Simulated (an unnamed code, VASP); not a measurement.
# BaF2 in two plane-wave programs

Wanted: the spread between two codes on one cell, functional and k mesh.

Program: the unnamed code. Level of theory: plane waves, with VASP 6.6.1 beside it; single point at LDA. Results are calculated unless marked as measured.

## Step 1: Set-up

It takes space group P6_3/mmc (No. 194, hexagonal). The conventional cell has a = 4.455 Å, b = 4.455 Å, c = 6.217 Å, α = 90.00°, β = 90.00°, γ = 120.00°. Ba has 11 F at 2.57 to 3.11 Å nearest. Nearest to F lie 5 Ba at 2.57 to 3.11 Å. F has 6 F at 3.01 Å and 6 Ba at 3.01 Å nearest. Farther neighbours and most contacts between anions are not listed.

## Step 2: VASP: single point, LDA

With cell and atoms fixed, the geometry can't cause a difference; cores, projectors, grids and the points listed under the comparison can.

Lines of VASP's logs that name or quote its potential files are left out.

Input file INCAR:

```
SYSTEM = BaF2
PREC = Accurate
ENCUT = 520
EDIFF = 1E-07
NELM = 100
ISMEAR = 0
SIGMA = 0.01
LREAL = .FALSE.
ALGO = Normal
GGA = CA
NBANDS = 30
LORBIT = 11
LWAVE = .FALSE.
LCHARG = .FALSE.
KPAR = 2
```

Input file POSCAR:

```
BaF2
1.0
    4.4553904660      0.0000000000      0.0000000000
   -2.2276952330      3.8584813274      0.0000000000
    0.0000000000      0.0000000000      6.2166700000
Ba F
2 4
Direct
    0.6666666667      0.3333333333      0.7500000000
    0.3333333333      0.6666666667      0.2500000000
    0.3333333333      0.6666666667      0.7500000000
    0.6666666667      0.3333333333      0.2500000000
    0.0000000000      0.0000000000      0.0000000000
    0.0000000000      0.0000000000      0.5000000000
```

Input file KPOINTS:

```
Automatic mesh
0
Gamma
5 5 3
0 0 0
```

Potentials, in the order of the species: Ba_sv and F (PBE family, release 64).

Started as:

```bash
> mpirun -np 2 vasp_std
```

Numbers of over 12 decimals in the logs are rounded to 6 here.

Log:

```text
[banner, memory and clock lines left out]
running    2 mpi-ranks, on    1 nodes
 distrk:  each k-point on    1 cores,    2 groups
 distr:  one band on    1 cores,    1 groups

 POSCAR found type information on POSCAR BaF
 POSCAR found :  2 types and       6 ions
|                                                                             |
|               ----> ADVICE to this user running VASP <----                  |
|                                                                             |
|     You enforced a specific xc type in the INCAR file but a different       |
|     [... a line on the potential file left out ...]
|     I HOPE YOU KNOW WHAT YOU ARE DOING!                                     |
|                                                                             |

 LDA part: xc-table for (Slater(with rela. corr.)+CA(PZ))
 , standard interpolation
 POSCAR, INCAR and KPOINTS ok, starting setup
 FFT: planning ... GRIDC
 FFT: planning ... GRID_SOFT
 FFT: planning ... GRID
 WAVECAR not read
 entering main loop
       N       E                     dE             d eps       ncg     rms          rms(c)
DAV:   1     0.336102579891E+03    0.33610E+03   -0.24868E+04   600   0.149E+03
DAV:   2    -0.198058644496E+02   -0.35591E+03   -0.34254E+03   858   0.321E+02
DAV:   3    -0.387080673973E+02   -0.18902E+02   -0.18792E+02   710   0.816E+01
DAV:   4    -0.393809967260E+02   -0.67293E+00   -0.67246E+00   906   0.120E+01
DAV:   5    -0.393857367115E+02   -0.47400E-02   -0.47397E-02   688   0.115E+00    0.102E+01
DAV:   6    -0.368499586558E+02    0.25358E+01   -0.12244E+01   678   0.222E+01    0.572E+00
DAV:   7    -0.367769592194E+02    0.72999E-01   -0.80498E-01   788   0.543E+00    0.291E+00
DAV:   8    -0.367177890165E+02    0.59170E-01   -0.11401E-01   718   0.255E+00    0.541E-01
DAV:   9    -0.367152585085E+02    0.25305E-02   -0.14017E-02   768   0.703E-01    0.148E-01
DAV:  10    -0.367155711892E+02   -0.31268E-03   -0.18216E-03   798   0.266E-01    0.693E-02
DAV:  11    -0.367155699113E+02    0.12779E-05   -0.33770E-04   734   0.135E-01    0.247E-02
DAV:  12    -0.367155648249E+02    0.50864E-05   -0.12032E-04   804   0.649E-02    0.106E-02
DAV:  13    -0.367155635934E+02    0.12315E-05   -0.11515E-05   708   0.208E-02    0.581E-03
DAV:  14    -0.367155630571E+02    0.53629E-06   -0.45821E-06   714   0.154E-02    0.123E-03
DAV:  15    -0.367155630524E+02    0.47007E-08   -0.25815E-07   620   0.331E-03
   1 F= -.36715563E+02 E0= -.36715563E+02  d E =-.393033E-70
```

From OUTCAR (step 2):

```text
ion  position               nearest neighbor table
   1  0.667  0.333  0.750-   3 2.57   3 2.57   3 2.57   6 3.01   5 3.01   5 3.01   6 3.01   5 3.01
                             6 3.01   4 3.11   4 3.11   2 4.03   2 4.03   2 4.03   2 4.03   2 4.03
   2  0.333  0.667  0.250-   4 2.57   4 2.57   4 2.57   6 3.01   5 3.01   6 3.01   5 3.01   6 3.01
                             5 3.01   3 3.11   3 3.11   1 4.03   1 4.03   1 4.03   1 4.03   1 4.03
   3  0.333  0.667  0.750-   1 2.57   1 2.57   1 2.57   2 3.11   2 3.11
   4  0.667  0.333  0.250-   2 2.57   2 2.57   2 2.57   1 3.11   1 3.11
   5  0.000  0.000  0.000-   1 3.01   2 3.01   1 3.01   2 3.01   1 3.01   2 3.01
   6  0.000  0.000  0.500-   1 3.01   2 3.01   1 3.01   2 3.01   1 3.01   2 3.01

  LATTYP: Found a hexagonal cell.
 ALAT       =     4.4553904660
 C/A-ratio  =     1.3953142934

 Subroutine GETGRP returns: Found 24 space group operations
 (whereof 12 operations were pure point group operations)

The static configuration has the point symmetry D_3d.
 The point group associated with its full space group is D_6h.

 Found     10 irreducible k-points:

   k-points           NKPTS =     10   k-points in BZ     NKDIM =     10   number of bands    NBANDS=     30

   dimension x,y,z NGX =    36 NGY =   36 NGZ =   48
   dimension x,y,z NGXF=    72 NGYF=   72 NGZF=   96

   ENCUT  =  520.0 eV  38.22 Ry    6.18 a.u.   8.28  8.28 11.56*2*pi/ulx,y,z

   NELECT =      48.0000    total number of electrons

 k-points in reciprocal lattice and weights: Automatic mesh
   0.00000000  0.00000000  0.00000000       0.013
   0.20000000  0.00000000  0.00000000       0.080
   0.40000000  0.00000000  0.00000000       0.080
   0.20000000  0.20000000  0.00000000       0.080
   0.40000000  0.20000000  0.00000000       0.080
   0.00000000  0.00000000  0.33333333       0.027
   0.20000000  0.00000000  0.33333333       0.160
   0.40000000  0.00000000  0.33333333       0.160
   0.20000000  0.20000000  0.33333333       0.160
   0.40000000  0.20000000  0.33333333       0.160

 average (electrostatic) potential at core
       1 -36.8817       2 -36.8817       3 -77.1337       4 -77.1337       5 -76.1730
       6 -76.1730

 E-fermi :  -0.9226

 k-point     1 :       0.0000    0.0000    0.0000
  band No.  band energies     occupation
    ...
     20      -1.9402      2.00000
     21      -1.9402      2.00000
     22      -1.3299      2.00000
     23      -1.3299      2.00000
     24      -1.0462      2.00000
     25       4.5962      0.00000
     26       5.6926      0.00000
     27       5.6926      0.00000
     28       7.0129      0.00000
     29       7.1002      0.00000
    ...

 k-point     2 :       0.2000    0.0000    0.0000
  band No.  band energies     occupation
    ...
     20      -1.9153      2.00000
     21      -1.8155      2.00000
     22      -1.7427      2.00000
     23      -1.4123      2.00000
     24      -1.0897      2.00000
     25       5.1318      0.00000
     26       5.8330      0.00000
     27       6.0633      0.00000
     28       6.6821      0.00000
     29       7.5595      0.00000
    ...

 k-point     3 :       0.4000    0.0000    0.0000
  band No.  band energies     occupation
    ...
     20      -1.9469      2.00000
     21      -1.8309      2.00000
     22      -1.6469      2.00000
     23      -1.5273      2.00000
     24      -1.1666      2.00000
     25       5.8429      0.00000
     26       5.9757      0.00000
     27       6.0532      0.00000
     28       6.1086      0.00000
     29       7.4323      0.00000
    ...

  Total       -4.7431707     -4.7431707     -3.7307447     -0.0000000      0.0000000     -0.0000000
  in kB      -71.1081456    -71.1081456    -55.9301675     -0.0000000      0.0000000     -0.0000000
  external PRESSURE =     -66.0488195 kB  Pullay stress =       0.0000000 kB

  energy-cutoff  :      520.00
  volume of cell :      106.87
      direct lattice vectors                 reciprocal lattice vectors
     4.455390466  0.000000000  0.000000000     0.224447219  0.129584662  0.000000000
    -2.227695233  3.858481327  0.000000000     0.000000000  0.259169325  0.000000000
     0.000000000  0.000000000  6.216670000     0.000000000  0.000000000  0.160857823

 POSITION                                       TOTAL-FORCE (eV/Angst)
 -----------------------------------------------------------------------------------
      2.22770      1.28616      4.66250         0.000000     -0.000000     -0.000000
     -0.00000      2.57232      1.55417        -0.000000      0.000000     -0.000000
     -0.00000      2.57232      4.66250         0.000000      0.000000     -0.000000
      2.22770      1.28616      1.55417        -0.000000      0.000000      0.000000
      0.00000      0.00000      0.00000         0.000000      0.000000     -0.000000
      0.00000      0.00000      3.10833         0.000000      0.000000     -0.000000
 -----------------------------------------------------------------------------------
    total drift:                               -0.000000     -0.000000     -0.000000

  FREE ENERGIE OF THE ION-ELECTRON SYSTEM (eV)
  ---------------------------------------------------
  free  energy   TOTEN  =       -36.7155630524 eV

  energy  without entropy=      -36.7155630524  energy(sigma->0) =      -36.71556305

 total charge
# of ion       s       p       d       tot
------------------------------------------
    1        1.987   5.603   0.220   7.810
    2        1.987   5.603   0.220   7.810
    3        1.727   4.340   0.000   6.068
    4        1.727   4.340   0.000   6.068
    5        1.722   4.302   0.000   6.024
    6        1.722   4.302   0.000   6.024
--------------------------------------------------
tot         10.875  28.490   0.441  39.805

[... 3 further parts left out ...]
```

The run ends at a pressure of -6.60 GPa.

## Step 3: unnamed code: single point, LDA

The unnamed code runs on its default PAW (the set named soft_2) files.

The same cell, functional (in two slightly different forms), mesh and smearing now go to the unnamed code, which takes its cutoff from its data sets.

Input file input.yaml:

```yaml
crystal:
  lattice:
    - [4.455390466, 0.0, 0.0]
    - [-2.227695233, 3.8584813274, 0.0]
    - [0.0, 0.0, 6.21667]
  atoms:
    - { symbol: Ba, position: [0.6666666667, 0.3333333333, 0.75] }
    - { symbol: Ba, position: [0.3333333333, 0.6666666667, 0.25] }
    - { symbol: F, position: [0.3333333333, 0.6666666667, 0.75] }
    - { symbol: F, position: [0.6666666667, 0.3333333333, 0.25] }
    - { symbol: F, position: [0.0, 0.0, 0.0] }
    - { symbol: F, position: [0.0, 0.0, 0.5] }
hamiltonian:
  xc: lda
  pseudopotentials: { kind: paw }
kpoints:
  mp_grid: { grid: [5, 5, 3] }
scf:
  occupations: { method: gaussian, width: 0.01 }
  n_extra_bands: 5
output:
  forces: true
  stress: true
  eigenvalues: true
```

Started as:

```bash
> dft run input.yaml --threads 4 --pin off --max-ram 9216MiB --backend cpu --events-out ev --progress --plain --runs-dir out
```

Log:

```text
scf.n_extra_bands = 5 over 24 filled bands (N_el = 48.0): the run solves 29 bands
Engine: dft, x86_64-unknown-linux-gnu
Pseudopotentials: kind: paw
Pseudopotential: Ba, paw, valence charge 10, recommended cutoff 420 eV (normal), Ba.paw
Pseudopotential: F, paw, valence charge 7, recommended cutoff 420 eV (normal), F.paw
Functional definition: SPW92
  exchange = slater_x
  correlation = pw_c
Crystal: 6 atoms, lattice volume = 106.871 Å³
Basis set: ecut = 420 eV, 2103 PW (Γ)
Bands: 29, of which v1, the nominal top of the filled ones, is band 24 counted from 1 (23 counted from 0)
Symmetry: 24 space group operations
Space group: P63/mmc (ITA 194), of the structure as read, at distance tolerance 4.7e-5 Å
k-points: 10 of 75
Non-local potential: Ba, projectors of the file, l = 0: 3, l = 1: 2, l = 2: 2, l = 3: 2
Non-local potential: F, projectors of the file, l = 0: 2, l = 1: 2, l = 2: 1
PAW form: soft (Blöchl's): semilocal exchange-correlation on the pseudo side does not see the compensation charge
PAW frozen core: Ba, regenerated for the run's functional, and the local potential with it (the file was generated under x = pbe(κ = 0.804, μ = 0.219515), c = pbe(β = 0.066725))
PAW frozen core: F, regenerated for the run's functional, and the local potential with it (the file was generated under x = pbe(κ = 0.804, μ = 0.219515), c = pbe(β = 0.066725))
PAW one-centre angular grid: Ba, 194 points (default); XC on 64 Gauss nodes
PAW one-centre angular grid: F, 110 points (default); XC on 64 Gauss nodes
Initial density: superposition of atomic densities (neutral atoms: chi_scale 0, normalization atom), corrected by the library's trained network
Initial wavefunctions: pseudopotential atomic-orbital guess
Functional: x = slater, c = lda
SCF iter   1: F=—  HF=-14745.859598 eV  |F-HF|=—  |Δ(HF+E_count)|=         —  Δρ=1.73e-2  dr2=2.37e-1  ethr=1.77e-3  ⟨swp⟩=8.2  Hψ=1576  notcnv=0
preconditioner: auto → Resta (q_TF=auto, 2.388 Å⁻¹)  ε∞=3.6  [insulator: Δε(μ)=5.399 eV  Ē_g=15.549 eV  σ=0.010 eV  W_gap=1.00  n_scr=22 (ndim 8)  ℏωp=24.9 eV  f_vac=0.000  D(μ)=0.00/eV (n_scr^D=0)  ε∞_Penn≈3.6]
SCF iter   2: F=—  HF=-14745.797865 eV  |F-HF|=—  |Δ(HF+E_count)|=   6.17e-2  Δρ=5.58e-3  dr2=1.09e-2  ethr=4.95e-4  ⟨swp⟩=2.4  Hψ=615  notcnv=0  defer=10
SCF iter   3: F=—  HF=-14745.794967 eV  |F-HF|=—  |Δ(HF+E_count)|=   2.90e-3  Δρ=1.86e-3  dr2=2.05e-3  ethr=2.26e-5  ⟨swp⟩=2.0  Hψ=520  notcnv=0  defer=10
SCF iter   4: F=—  HF=-14745.794613 eV  |F-HF|=—  |Δ(HF+E_count)|=   3.54e-4  Δρ=7.53e-4  dr2=3.66e-4  ethr=4.27e-6  ⟨swp⟩=2.0  Hψ=358  notcnv=0  defer=10
SCF iter   5: F=—  HF=-14745.794530 eV  |F-HF|=—  |Δ(HF+E_count)|=   8.29e-5  Δρ=1.19e-4  dr2=1.12e-5  ethr=7.63e-7  ⟨swp⟩=2.1  Hψ=404  notcnv=0  defer=10
SCF iter   6: F=—  HF=-14745.794532 eV  |F-HF|=—  |Δ(HF+E_count)|=   1.70e-6  Δρ=3.89e-5  dr2=8.51e-7  ethr=2.33e-8  ⟨swp⟩=2.1  Hψ=461  notcnv=0  defer=10
SCF iter   7: F=-14745.794532 eV  HF=-14745.794532 eV  |F-HF|=1.58e-9  |Δ(HF+E_count)|=   2.32e-8  Δρ=3.89e-6  dr2=1.18e-8  ethr=2.08e-10  ⟨swp⟩=10.0  Hψ=1454  notcnv=0
SCF 1 converged in 7 iterations: F = -14745.794532 eV  dr2 = 1.18e-8
  greatest PAW one-centre occupation: 0.955 electrons in one spin orbital (limit 2), on the Ba atom at site 1 (counted from 0), in its partial waves of l = 0
SCF converged after 7 iterations
Free energy (F): -14745.794532 eV
Harris-Foulkes:  -14745.794532 eV  (|F-HF|=1.58e-9)
Internal energy: -14745.794532 eV  (E = F + TS)
E sigma→0 (E₀):  -14745.794532 eV
Fermi energy:    7.608419 eV
--- Per-component energies (eV) ---
  E_band       = -160.465783
  E_kinetic    = 1155.775326
  E_local      = -2733.539141  (includes V_loc(G=0)·N_el)
  E_nonlocal   = 421.838731
  E_hartree    = 1008.647883
  E_xc         = -647.684099
  E_vxc        = -678.031570  (∫ρ·V_xc dr)
  E_paw        = -10864.018800  (= ΣΔE_a)
  E_vpaw       = -343.815182  (= ΣTr[D̂ρ^β])
  E_aug_tail   = 0.008000  (compensation charges beyond the density's cutoff)
  E_ewald      = -3087.840471
  E_core_change = 1.018038  (= ΣΔE_core)
  E_smearing   = -0.000000  (= −TS)
  E_closure    = -0.000000  (closes the sum)
  Σ components = -14745.794532   (vs F -14745.794532, Δ=0.00e0)
--- Forces (eV/Å), atoms counted from 1 ---
  atom   1  Ba    -0.00000000     0.00000000     0.00000000
  atom   2  Ba     0.00000000     0.00000000     0.00000000
  atom   3  F      0.00000000    -0.00000000     0.00000000
  atom   4  F      0.00000000     0.00000000     0.00000000
  atom   5  F      0.00000000    -0.00000000     0.00000000
  atom   6  F      0.00000000    -0.00000000    -0.00000000
  max |Σ_I F_I| component: 4.63e-18 eV/Å
--- Stress (GPa, compression-positive) ---
       -8.629102       0.000000       0.000000
        0.000000      -8.629102       0.000000
        0.000000       0.000000      -5.846211
  P = ⅓ Tr σ = -7.7015 GPa (-77.015 kbar)
--- Band table (eV; the first three rows and the last of 10) ---
  k-point 0: bands = [... 20 lower, 3.8613, 4.4777, 4.4777, 4.7614, 10.4554, 11.5260, 11.5260, 12.8839, ... 1 higher]
  k-point 1: bands = [... 20 lower, 4.0920, 4.3753, 4.3753, 4.3843, 11.7197, 12.1492, 12.1492, 13.1668, ... 1 higher]
  k-point 2: bands = [... 20 lower, 3.9917, 4.0687, 4.3941, 4.7171, 10.9871, 11.6662, 11.8977, 12.5358, ... 1 higher]
  k-point 9: bands = [... 20 lower, 4.1265, 4.1701, 4.2549, 4.3618, 11.4482, 12.3569, 12.3579, 12.6387, ... 1 higher]
```

It took 0.44 s on 4 threads of Intel Xeon 6975P-C (Granite Rapids), shared host; peak memory 0.46 GiB.

The run ends at a pressure of -7.70 GPa.

## Step 4: Side by side

Known differences besides the potentials themselves: the two LDA forms differ slightly; the cutoff is 420 eV in the unnamed code and 520 eV in VASP; the unnamed code makes its cores anew for this functional, VASP keeps those of its PBE data sets; VASP's log shows a relativistic correction to its local exchange, the unnamed code's none. Total energies have different zeros and are not compared.

The two programs side by side:

| quantity | unnamed code | VASP | difference |
| --- | --- | --- | --- |
| pressure (GPa) | -7.70 | -6.60 | -1.10 |
| pressure without the unnamed code's Pulay correction (GPa) | -8.33 | -6.60 | -1.73 |
| gap on the k mesh (eV) | 5.694 | 5.642 | +0.052 |

A gap on the mesh is an upper bound, since the band edges may lie between its points. The unnamed code's pressure holds a Pulay correction of 0.63 GPa; VASP's holds none.

## Step 5: Further runs

Further runs change the set-up of one program: the unnamed code's method, potentials or start, or VASP's data sets, cutoff or form of LDA. The table gives the unnamed code less VASP for each quantity, since a change that brings one quantity closer may part another.

| run | pressure (GPa) | gap on the k mesh (eV) | pressure without the unnamed code's Pulay correction (GPa) |
| --- | --- | --- | --- |
| as above | -1.1 | 0.052 | -1.7 |
| cores kept as stored | -1.1 | 0.054 | -1.6 |
| unnamed code's larger PAW set (cutoff 1300 eV) | -1.1 | 0.043 |  |
| norm-conserving potentials (cutoff 1143 eV) | -1.3 | 0.059 |  |

Wall times of the further runs, in the table's order: the unnamed code 0.4 s, the unnamed code 1.7 s and the unnamed code 1.4 s, on 4 threads of Intel Xeon 6975P-C (Granite Rapids), shared host.

## Step 6: Summary of results

| Item | Value |
| --- | --- |
| difference in pressure (single point, LDA) | -1.1 GPa |
| difference in gap on the k mesh (single point, LDA) | 0.052 eV |

In words: The difference in pressure is -1.1 GPa (single point, LDA), beyond the 1 GPa picked in this series as the mark of a large difference. For single point, LDA, no further run moves any of the tabulated differences by more than a quarter of its size. Such differences can come from data sets, numerical settings and the points named under the comparisons, not from the functional's error against experiment.

[Lines on the potential files, build, host, timing and source positions are cut from VASP's logs without a mark.]

[Logs are printed without paths, hosts, clocks, repeated set-up lines and the standing remarks that a program may print on its own settings, such as how far it seeks lower states.]

[Hosts, paths, dates, database ids (printed as entryN), source tags and the programs' standing remarks are cut or masked in the printed files.]
